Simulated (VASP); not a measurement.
**VASP 6.6.1 run: CsGeBr$_{3}$**

INCAR

```
EDIFF = 1E-7
GGA = PE
LASPH = .TRUE.
IBRION = -1
NSW = 0
NELM = 93
SIGMA = 0.02
ENCUT = 520
PREC = Accurate
NBANDS = 30
LWAVE = .FALSE.
MAGMOM = 3 3 -3 -3 3
LCHARG = .FALSE.
ISIF = 2
ISMEAR = -1
LREAL = .FALSE.
ALGO = All
ISPIN = 2
```

KPOINTS

```
KPOINTS created by Atomic Simulation Environment
0
Gamma
4 4 4
0 0 0
```

POSCAR

```
Cs Ge Br
 1.0000000000000000
     3.9788867884919084    2.2972113584108493    3.3919451218627197
    -3.9788867884919084    2.2972113584108493    3.3919451218627197
     0.0000000000000000   -4.5944227168216987    3.3919451218627197
 Cs  Ge  Br
   1   1   3
Cartesian
  0.0000000000000000 -0.0000000000000000  0.0112133622303219
 -0.0000000000000001  0.0000000000000001  4.8315939889344932
 -1.8831738983809512 -1.0872509571611193  3.5347035782718645
 -0.0000000000000001  2.1745019143222390  3.5347035782718645
  1.8831738983809510 -1.0872509571611191  3.5347035782718645
```

The recommended PBE PAW datasets give the neutral cell 44 valence electrons.

Command

```
mpirun -np 1 vasp_std
```

Problem. How does this run end, and what does it give?

Solution. It converged. Results: pressure 0.9 GPa; largest force 0.26 eV/Å; magnetic moment of the cell 0.00 μB.

OSZICAR

```
N       E                     dE             d eps       ncg     rms           ort
DAV:   1     0.385449831810E+03    0.38545E+03   -0.20179E+04   720   0.200E+03
DAV:   2     0.456684607594E+02   -0.33978E+03   -0.32446E+03   720   0.491E+02
DAV:   3    -0.652765303573E+01   -0.52196E+02   -0.51752E+02   720   0.134E+02
DAV:   4    -0.874592671266E+01   -0.22183E+01   -0.22124E+01   720   0.351E+01
DAV:   5    -0.879422775162E+01   -0.48301E-01   -0.48293E-01   720   0.473E+00
SDA:   6    -0.151653192790E+02   -0.63711E+01   -0.48293E-01   720   0.205E+01   0.000E+00
CGA:   7    -0.156498465992E+02   -0.48453E+00   -0.48522E+00   720   0.620E+00  -0.105E-01
CGA:   8    -0.157880441917E+02   -0.13820E+00   -0.13832E+00   720   0.363E+00  -0.304E-02
CGA:   9    -0.158973056052E+02   -0.10926E+00   -0.10957E+00   720   0.106E+00  -0.301E-02
CGA:  10    -0.159333538367E+02   -0.36048E-01   -0.36019E-01   720   0.292E-01   0.157E-03
CGA:  11    -0.159415049696E+02   -0.81511E-02   -0.81500E-02   720   0.863E-02   0.315E-04
CGA:  12    -0.159435636077E+02   -0.20586E-02   -0.20586E-02   720   0.231E-02   0.178E-05
CGA:  13    -0.159442326271E+02   -0.66902E-03   -0.66898E-03   720   0.591E-03   0.764E-06
CGA:  14    -0.159444389029E+02   -0.20628E-03   -0.20632E-03   720   0.172E-03  -0.333E-06
CGA:  15    -0.159444956767E+02   -0.56774E-04   -0.56902E-04   720   0.615E-04  -0.160E-05
CGA:  16    -0.159445135244E+02   -0.17848E-04   -0.17842E-04   720   0.159E-04   0.179E-06
CGA:  17    -0.159445192688E+02   -0.57444E-05   -0.57777E-05   720   0.387E-05  -0.331E-06
CGA:  18    -0.159445205271E+02   -0.12582E-05   -0.12555E-05   720   0.107E-05   0.453E-07
CGA:  19    -0.159445208257E+02   -0.29867E-06   -0.29896E-06   720   0.234E-06   0.115E-06
CGA:  20    -0.159445209075E+02   -0.81792E-07   -0.80683E-07   720   0.629E-07   0.326E-07
   1 F= -.15944521E+02 E0= -.15944521E+02  d E =-.477533E-11  mag=    -0.0000
```

Standard output (part)

```
POSCAR found type information on POSCAR CsGeBr
 POSCAR found :  3 types and       5 ions
 LDA part: xc-table for (Slater+PW92), standard interpolation
 POSCAR, INCAR and KPOINTS ok, starting setup
 WAVECAR not read
 entering main loop
 gam= 0.000 g(H,U,f)=  0.163E+01 0.424E+00 0.845E-13 ort(H,U,f) = 0.000E+00 0.000E+00 0.000E+00
 gam= 0.000 trial= 0.400  step=  0.4726 mean=  0.4000
 gam= 0.302 g(H,U,f)=  0.482E+00 0.139E+00 0.129E-11 ort(H,U,f) =-0.201E+00 0.191E+00 0.135E-11
 gam= 0.302 trial= 0.407  step=  0.4482 mean=  0.4073
 gam= 0.586 g(H,U,f)=  0.283E+00 0.798E-01 0.895E-12 ort(H,U,f) =-0.144E+00 0.141E+00 0.839E-12
 gam= 0.586 trial= 0.411  step=  0.6063 mean=  0.4114
 gam= 0.291 g(H,U,f)=  0.850E-01 0.206E-01 0.316E-13 ort(H,U,f) =-0.764E-01 0.734E-01 0.948E-13
 gam= 0.291 trial= 0.431  step=  0.6879 mean=  0.4309
 gam= 0.277 g(H,U,f)=  0.267E-01 0.250E-02 0.147E-14 ort(H,U,f) =-0.128E-01 0.130E-01 0.105E-13
 gam= 0.277 trial= 0.457  step=  0.5566 mean=  0.4566
 gam= 0.295 g(H,U,f)=  0.809E-02 0.547E-03 0.613E-16 ort(H,U,f) =-0.186E-02 0.189E-02 0.967E-15
 gam= 0.295 trial= 0.467  step=  0.4763 mean=  0.4666
 gam= 0.267 g(H,U,f)=  0.197E-02 0.339E-03 0.592E-19 ort(H,U,f) =-0.548E-03 0.550E-03-0.119E-16
 gam= 0.267 trial= 0.468  step=  0.5793 mean=  0.4675
 gam= 0.256 g(H,U,f)=  0.502E-03 0.889E-04 0.118E-16 ort(H,U,f) =-0.187E-03 0.188E-03-0.453E-16
 gam= 0.256 trial= 0.479  step=  0.6981 mean=  0.4787
...
```

On sound settings PBE gives a gap of 1.35 eV on its mesh and a pressure of 0.9 GPa for the intended cell.

Time and hardware: the VASP run behind this (5 atoms in its input) needed 3 min (wall time) on one MPI rank of Intel Xeon Platinum 8488C. The host was shared with other jobs, which can slow a run.
